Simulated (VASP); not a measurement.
# CdTe: structure and properties in VASP, part 2 of 3

What structure does CdTe take at this level, and what are its properties? The start is a cell from a database of measured crystal structures.

VASP 6.6.1; LDA; plane waves and PAW (Cd, Te).

So far, gap on the k-mesh (eV): step 2 (relaxing cell and atoms (LDA)) 0.645. The relaxed cell has a = 6.410 Å (conventional setting).

The database entry behind the starting cell differs from later determinations by our own check (an axis about 1.1 % short against later determinations), so it need not match the best structure at ambient conditions.

### Step 4. Band structure (LDA)

Levels along the symmetry lines show where the bands peak and cross; KPOINTS_OPT computes them in the converged potential.

INCAR

```
SYSTEM = CdTe
PREC = Accurate
ENCUT = 400
EDIFF = 1E-06
NELM = 100
ISMEAR = 0
SIGMA = 0.05
LREAL = .FALSE.
ALGO = Normal
GGA = CA
NBANDS = 21
LORBIT = 11
LWAVE = .FALSE.
LCHARG = .FALSE.
KPAR = 2
```

POSCAR

```
CdTe
1.0
    0.0000000000      3.2050000000      3.2050000000
    3.2050000000      0.0000000000      3.2050000000
    3.2050000000      3.2050000000      0.0000000000
Cd Te
1 1
Direct
    0.0000000000      0.0000000000      0.0000000000
    0.2500000000      0.2500000000      0.2500000000
```

KPOINTS

```
Automatic mesh
0
Gamma
5 5 5
0 0 0
```

KPOINTS_OPT

```
Line mode
16
Line-mode
Reciprocal
  0.00000000   0.00000000   0.00000000 GAMMA
  0.50000000   0.00000000   0.50000000 X

  0.50000000   0.00000000   0.50000000 X
  0.50000000   0.25000000   0.75000000 W

  0.50000000   0.25000000   0.75000000 W
  0.37500000   0.37500000   0.75000000 K

  0.37500000   0.37500000   0.75000000 K
  0.00000000   0.00000000   0.00000000 GAMMA

  0.00000000   0.00000000   0.00000000 GAMMA
  0.50000000   0.50000000   0.50000000 L

  0.50000000   0.50000000   0.50000000 L
  0.62500000   0.25000000   0.62500000 U

  0.62500000   0.25000000   0.62500000 U
  0.50000000   0.25000000   0.75000000 W

  0.50000000   0.25000000   0.75000000 W
  0.50000000   0.50000000   0.50000000 L

  0.50000000   0.50000000   0.50000000 L
  0.37500000   0.37500000   0.75000000 K

  0.62500000   0.25000000   0.62500000 U
  0.50000000   0.00000000   0.50000000 X
```

PAW data sets: Cd and Te (LDA family, release 64).

The run is started by

```bash
mpirun -np 2 vasp_std
```

The log of the run:

```text
[... set-up lines as in an earlier step ...]
 entering main loop
       N       E                     dE             d eps       ncg     rms          rms(c)
DAV:   1     0.895208091760E+02    0.89521E+02   -0.71072E+03   444   0.600E+02
DAV:   2    -0.296068406844E+01   -0.92481E+02   -0.87435E+02   470   0.181E+02
DAV:   3    -0.624415358824E+01   -0.32835E+01   -0.32694E+01   490   0.348E+01
DAV:   4    -0.627614965384E+01   -0.31996E-01   -0.31993E-01   541   0.307E+00
DAV:   5    -0.627633308306E+01   -0.18343E-03   -0.18343E-03   529   0.185E-01    0.605E+00
DAV:   6    -0.605322768620E+01    0.22311E+00   -0.26406E-01   507   0.594E+00    0.478E+00
DAV:   7    -0.602955235665E+01    0.23675E-01   -0.80362E-02   508   0.162E+00    0.177E+00
DAV:   8    -0.602765492564E+01    0.18974E-02   -0.10564E-02   480   0.948E-01    0.357E-01
DAV:   9    -0.602743420888E+01    0.22072E-03   -0.81408E-04   516   0.272E-01    0.903E-02
DAV:  10    -0.602742488257E+01    0.93263E-05   -0.77473E-05   498   0.813E-02    0.498E-02
DAV:  11    -0.602742793265E+01   -0.30501E-05   -0.20030E-05   508   0.327E-02    0.288E-02
DAV:  12    -0.602742742039E+01    0.51226E-06   -0.11617E-06   414   0.105E-02
   1 F= -.60274274E+01 E0= -.60274274E+01  d E =-.258223E-19
 Start KPOINTS_OPT (optional k-point list driver)
k-point batch [1-10\160]
       N       E                     dE             ncg
DAV:   1     0.372390419129E+03   -0.94826E+03      428
DAV:   2    -0.625271152923E+03   -0.99766E+03      485
DAV:   3    -0.664026391913E+03   -0.38755E+02      475
DAV:   4    -0.664352166077E+03   -0.32577E+00      532
DAV:   5    -0.664356326281E+03   -0.41602E-02      500
DAV:   6    -0.664356442676E+03   -0.11640E-03      542
DAV:   7    -0.664356445859E+03   -0.31829E-05      465
DAV:   8    -0.664356445953E+03   -0.94223E-07      353
[...]
k-point batch [151-160\160]
       N       E                     dE             ncg
DAV:   1     0.186882021270E+03   -0.50150E+04      444
DAV:   2    -0.719999143661E+03   -0.90688E+03      470
DAV:   3    -0.753224847357E+03   -0.33226E+02      523
DAV:   4    -0.753554352325E+03   -0.32950E+00      570
DAV:   5    -0.753555243245E+03   -0.89092E-03      547
DAV:   6    -0.753555253308E+03   -0.10063E-04      549
DAV:   7    -0.753555253422E+03   -0.11435E-06      483
```

Elapsed: 30 s, on 2 MPI ranks of AMD EPYC 7R43, shared host; peak memory 0.28 GiB; 58 s of CPU time.

OUTCAR, selected parts (step 4):

```text
The static configuration has the point symmetry T_d .

 Found     10 irreducible k-points:

   k-points           NKPTS =     10   k-points in BZ     NKDIM =     10   number of bands    NBANDS=     21

   NELECT =      18.0000    total number of electrons

 E-fermi :   2.7847

 k-point     1 :       0.0000    0.0000    0.0000
  band No.  band energies     occupation
    ...
      5      -5.6565      2.00000
      6      -5.6565      2.00000
      7       2.4773      2.00000
      8       2.4773      2.00000
      9       2.4773      2.00000
     10       3.1224      0.00000
     11       6.9458      0.00000
     12       6.9458      0.00000
     13       6.9458      0.00000
     14       9.7309      0.00000
    ...

 k-point     2 :       0.2000    0.0000    0.0000
  band No.  band energies     occupation
    ...
      5      -5.6576      2.00000
      6      -5.6576      2.00000
      7       0.2015      2.00000
      8       2.1418      2.00000
      9       2.1418      2.00000
     10       4.3310      0.00000
     11       7.2953      0.00000
     12       7.4025      0.00000
     13       7.4025      0.00000
     14      10.7199      0.00000
    ...

  Total       -0.0027873     -0.0027873     -0.0027873     -0.0000000      0.0000000     -0.0000000
  in kB       -0.0678233     -0.0678233     -0.0678233     -0.0000000      0.0000000     -0.0000000
  external PRESSURE =      -0.0678233 kB  Pullay stress =       0.0000000 kB

  FREE ENERGIE OF THE ION-ELECTRON SYSTEM (eV)
  ---------------------------------------------------
  free  energy   TOTEN  =        -6.0274274204 eV

  energy  without entropy=       -6.0274274204  energy(sigma->0) =       -6.02742742

[... 9 parts as in an earlier step ...]

[... 5 further parts left out ...]
```

Spin-orbit coupling is off here; with elements this heavy it splits and shifts levels by tenths of an eV or more.

This step gave:

| Property | Result |
| --- | --- |
| bands | 21 |
| Fermi energy | 2.785 eV |
| pressure | -0.006782 GPa |
| least gap on mesh and path | 0.6448 eV |
| least direct gap on mesh and path | 0.645 eV |

The electronic bands at the labelled points (eV, zero at the valence-band top; v1 is the highest filled band, c1 the lowest empty one):

```csv
point,v4,v3,v2,v1,c1,c2,c3,c4
Γ,-8.13,0.00,0.00,0.00,0.65,4.47,4.47,4.47
0.47 of the way,-8.12,-2.62,-1.08,-1.08,2.87,3.18,6.22,6.22
X,-7.61,-4.55,-2.01,-2.01,2.36,2.53,8.82,9.15
0.47 of the way,-7.57,-4.50,-2.24,-2.19,3.01,3.14,7.57,7.60
W,-7.52,-4.43,-2.50,-2.39,4.27,4.54,5.45,6.13
0.47 of the way,-7.54,-4.44,-2.67,-2.02,3.44,4.47,6.19,6.65
K,-7.56,-4.45,-2.76,-1.67,2.73,4.44,7.25,7.43
0.47 of the way,-8.04,-3.35,-1.78,-0.56,2.86,4.88,5.25,5.31
Γ,-8.13,0.00,0.00,0.00,0.65,4.47,4.47,4.47
0.47 of the way,-8.13,-2.69,-0.42,-0.42,1.88,5.01,5.01,5.11
L,-7.76,-4.70,-0.84,-0.84,1.68,5.07,5.07,6.87
0.47 of the way,-7.69,-4.55,-1.96,-1.14,2.74,4.62,5.81,6.89
U,-7.56,-4.45,-2.76,-1.67,2.73,4.44,7.25,7.43
0.47 of the way,-7.54,-4.44,-2.69,-1.95,3.29,4.47,6.35,6.76
W,-7.52,-4.43,-2.50,-2.39,4.27,4.54,5.45,6.13
0.47 of the way,-7.64,-4.47,-2.32,-1.44,3.29,4.41,5.90,7.23
L,-7.76,-4.70,-0.84,-0.84,1.68,5.07,5.07,6.87
0.47 of the way,-7.69,-4.55,-1.96,-1.14,2.74,4.62,5.81,6.89
K,-7.56,-4.45,-2.76,-1.67,2.73,4.44,7.25,7.43
jump to U,-7.56,-4.45,-2.76,-1.67,2.73,4.44,7.25,7.43
0.47 of the way,-7.58,-4.52,-2.36,-1.91,2.52,3.18,7.98,8.40
X,-7.61,-4.55,-2.01,-2.01,2.36,2.53,8.82,9.15
```

Of the projections kept (Cd, Te), the largest for each band there; the rest of the weight can lie on other orbitals:

```
point       v4       v3       v2       v1       c1       c2       c3       c4
    Γ  Cd 1.00  Te 0.82  Te 0.82  Te 0.82  Cd 0.55  Cd 0.69  Cd 0.69  Cd 0.69
    X  Cd 0.88  Cd 0.57  Te 0.78  Te 0.78  Cd 0.60  Cd 0.61  Te 0.82  Te 0.54
    W  Cd 0.87  Cd 0.55  Te 0.74  Te 0.77  Te 0.56  Te 0.74  Cd 0.62  Cd 0.50
    K  Cd 0.88  Cd 0.55  Te 0.75  Te 0.78  Cd 0.60  Te 0.61  Te 0.60  Te 0.58
    Γ  Cd 1.00  Te 0.82  Te 0.82  Te 0.82  Cd 0.55  Cd 0.69  Cd 0.69  Cd 0.69
    L  Cd 0.92  Te 0.55  Te 0.79  Te 0.79  Cd 0.62  Cd 0.58  Cd 0.58  Te 0.71
```

The electronic bands as a text plot (rows in eV, shown from -8.0 to 6.6 only):

```
    6.3 |    +      ++++               +     +  ++++        +
    5.7 |   +        ++    ++         +     +    ++++++   ++
    5.1 | ++             ++++++++    +++++++ +         +++  +
    4.5 |+           ++++     +++++++      ++ +++++++++   ++ +
    3.9 | ++        +++                          + ++         +
    3.3 |   +++    +   +   ++                   +    +         +
    2.7 |   ++++++++    +++  ++             ++++      +   +++++++
    2.1 |  +    ++             +     +++   +           + +
    1.5 | +                     +   +   +++             +
    0.8 |+                       +++
    0.2 |*                       ***
   -0.4 |***                 ***** *****
   -1.0 | * **             ** ***       *****         ******
   -1.6 |  *  **        ***  *      *      * ****   ***   * ***
   -2.2 |   *   ********    *  *     *      **   *** *     *   **
   -2.8 |    *        ******  *       *       **** **       ***
   -3.4 |     *              *
   -4.0 |      *           **          *
   -4.6 |       ***********             *************************
   -5.3 |
   -5.9 |
   -6.5 |
   -7.1 |
   -7.7 |      **************           *************************
         Γ       X    W  K        Γ      L     U  W     L   K|U X
```

The path finds the gap of the mesh within 0.02 eV, so the mesh comes close to both band edges.

### Step 5. Density of states (LDA)

A density of states needs more k-points than a total energy; ISMEAR = -5 takes tetrahedra, and LORBIT projects the states on the PAW spheres. The mesh is finer than in the run before.

Edit INCAR of step 4 so:

```diff
@@ -5,3 +5,3 @@
 NELM = 100
-ISMEAR = 0
+ISMEAR = -5
 SIGMA = 0.05
@@ -15 +15,2 @@
 KPAR = 2
+NEDOS = 2001
```

POSCAR is that of step 4.

KPOINTS

```
Automatic mesh
0
Gamma
8 8 8
0 0 0
```

The run is started by

```bash
mpirun -np 2 vasp_std
```

The log of the run:

```text
[... set-up lines as in an earlier step ...]
 entering main loop
       N       E                     dE             d eps       ncg     rms          rms(c)
DAV:   1     0.957860857362E+02    0.95786E+02   -0.69578E+03  1226   0.602E+02
DAV:   2    -0.263019980183E+01   -0.98416E+02   -0.93580E+02  1409   0.185E+02
DAV:   3    -0.625791087674E+01   -0.36277E+01   -0.36125E+01  1461   0.363E+01
DAV:   4    -0.629184338519E+01   -0.33933E-01   -0.33929E-01  1597   0.320E+00
DAV:   5    -0.629197059785E+01   -0.12721E-03   -0.12721E-03  1490   0.167E-01    0.608E+00
DAV:   6    -0.607380291119E+01    0.21817E+00   -0.25911E-01  1409   0.591E+00    0.481E+00
DAV:   7    -0.605114327172E+01    0.22660E-01   -0.78264E-02  1439   0.159E+00    0.177E+00
DAV:   8    -0.604925837840E+01    0.18849E-02   -0.10265E-02  1378   0.941E-01    0.351E-01
DAV:   9    -0.604903424554E+01    0.22413E-03   -0.78196E-04  1471   0.267E-01    0.873E-02
DAV:  10    -0.604902581678E+01    0.84288E-05   -0.74412E-05  1411   0.764E-02    0.479E-02
DAV:  11    -0.604902891519E+01   -0.30984E-05   -0.19993E-05  1391   0.328E-02    0.303E-02
DAV:  12    -0.604902829817E+01    0.61702E-06   -0.13116E-06  1298   0.108E-02
   1 F= -.60490283E+01 E0= -.60490283E+01  d E =0.000000E+00
```

Elapsed: 9.4 s, on 2 MPI ranks; peak memory 0.25 GiB.

From OUTCAR (step 5):

```text
   k-points           NKPTS =     29   k-points in BZ     NKDIM =     29   number of bands    NBANDS=     21

   NELECT =      18.0000    total number of electrons

 E-fermi :   2.4697

 k-point     1 :       0.0000    0.0000    0.0000
  band No.  band energies     occupation
    ...
      5      -5.6535      2.00000
      6      -5.6535      2.00000
      7       2.4665      2.00000
      8       2.4665      2.00000
      9       2.4665      2.00000
     10       3.1185      0.00000
     11       6.9437      0.00000
     12       6.9437      0.00000
     13       6.9437      0.00000
     14       9.7289      0.00000
    ...

  Total       -0.0320245     -0.0320245     -0.0320245      0.0000000      0.0000000      0.0000000
  in kB       -0.7792541     -0.7792541     -0.7792541      0.0000000      0.0000000      0.0000000
  external PRESSURE =      -0.7792541 kB  Pullay stress =       0.0000000 kB

 POSITION                                       TOTAL-FORCE (eV/Angst)
 -----------------------------------------------------------------------------------
      0.00000      0.00000      0.00000        -0.000000     -0.000000     -0.000000
      1.60250      1.60250      1.60250         0.000000      0.000000      0.000000
 -----------------------------------------------------------------------------------
    total drift:                                0.000001      0.000001      0.000000

  FREE ENERGIE OF THE ION-ELECTRON SYSTEM (eV)
  ---------------------------------------------------
  free  energy   TOTEN  =        -6.0490282982 eV

  energy  without entropy=       -6.0490282982  energy(sigma->0) =       -6.04902830

[... 6 parts as in an earlier step ...]

[... 10 further parts left out ...]
```

This step gave:

```
irreducible k-points           : 29
free energy (TOTEN)            : -6.049 eV
Fermi energy                   : 2.470 eV
pressure                       : -0.07793 GPa
gap on the k-mesh              : 0.6520 eV
least direct gap on the k-mesh : 0.6520 eV
```

The density of states has structure finer than the step of the table below, so its rows give means over 1 eV, whole bins alone (the curve runs from -12.0 to 8.60 eV). Peaks (eV: height): total -10.9: 9.11, -8.3: 37.4, -8.1: 41.5, -4.4: 6.28; Te p -8.3: 0.600, -4.4: 1.41, -1.2: 0.845, 6.8: 0.325; Cd s -4.4: 1.48, 2.9: 0.366; Cd d -8.3: 34.2, -8.1: 39.2; Te s -10.9: 5.24.

States under -12.0 eV and over 8.6 eV are left out. Density of states against energy, zero at the valence-band top; means over each step; values in states/eV/cell:

| energy (eV) | total | Te p | Cd s | Cd d | Te s |
| --- | --- | --- | --- | --- | --- |
| -11 | 2.00 | 2.6e-4 | 0.0353 | 0.212 | 1.15 |
| -10 | 0 | 0 | 0 | 0 | 0 |
| -9 | 0 | 0 | 0 | 0 | 0 |
| -8 | 9.98 | 0.0826 | 0.0183 | 9.07 | 0.134 |
| -7 | 0.0110 | 1.5e-5 | 3.4e-5 | 0.00887 | 0.00115 |
| -6 | 0 | 0 | 0 | 0 | 0 |
| -5 | 0.0847 | 0.0192 | 0.0171 | 0.00119 | 9.9e-4 |
| -4 | 1.50 | 0.337 | 0.320 | 0.0409 | 0.0344 |
| -3 | 0.573 | 0.159 | 0.0483 | 0.0258 | 0.0188 |
| -2 | 1.94 | 0.675 | 0.0355 | 0.0683 | 0.0136 |
| -1 | 1.73 | 0.708 | 0.0118 | 0.0858 | 0.00475 |
| 0 | 0.178 | 0.0820 | 5.5e-4 | 0.0125 | 2.3e-4 |
| 1 | 0.00827 | 0.00111 | 0.00189 | 5.4e-5 | 0.00142 |
| 2 | 0.376 | 0.0495 | 0.0777 | 0.00431 | 0.0368 |
| 3 | 1.75 | 0.218 | 0.274 | 0.0412 | 0.0775 |
| 4 | 0.975 | 0.111 | 0.0658 | 0.0233 | 0.0204 |
| 5 | 1.74 | 0.158 | 0.0377 | 0.0426 | 0.0133 |
| 6 | 1.57 | 0.164 | 0.0189 | 0.0408 | 0.0229 |
| 7 | 1.36 | 0.177 | 0.0170 | 0.0429 | 0.0165 |
| 8 | 1.71 | 0.178 | 0.0316 | 0.0647 | 0.0146 |

The gap on this mesh is 0.65 eV. In the top eV of the valence band the largest shares in the PAW spheres are Te p 44 % and Cd d 6 %. The rest lies in smaller channels or between the spheres.

[end of part 2 of 3]

[Lines on the potential files, build, host, timing and source positions are cut from VASP's logs without a mark.]

[Logs are printed without paths, hosts, clocks, repeated set-up lines and the standing remarks that a program may print on its own settings, such as how far it seeks lower states.]

[Hosts, paths, dates, database ids (printed as entryN), source tags and the programs' standing remarks are cut or masked in the printed files.]

[A measured line is paired with the nearest computed mode of its activity, which favours agreement.]

[In band tables of VASP the shares of atoms and orbitals are scaled to a sum of 1 inside the atoms' spheres.]
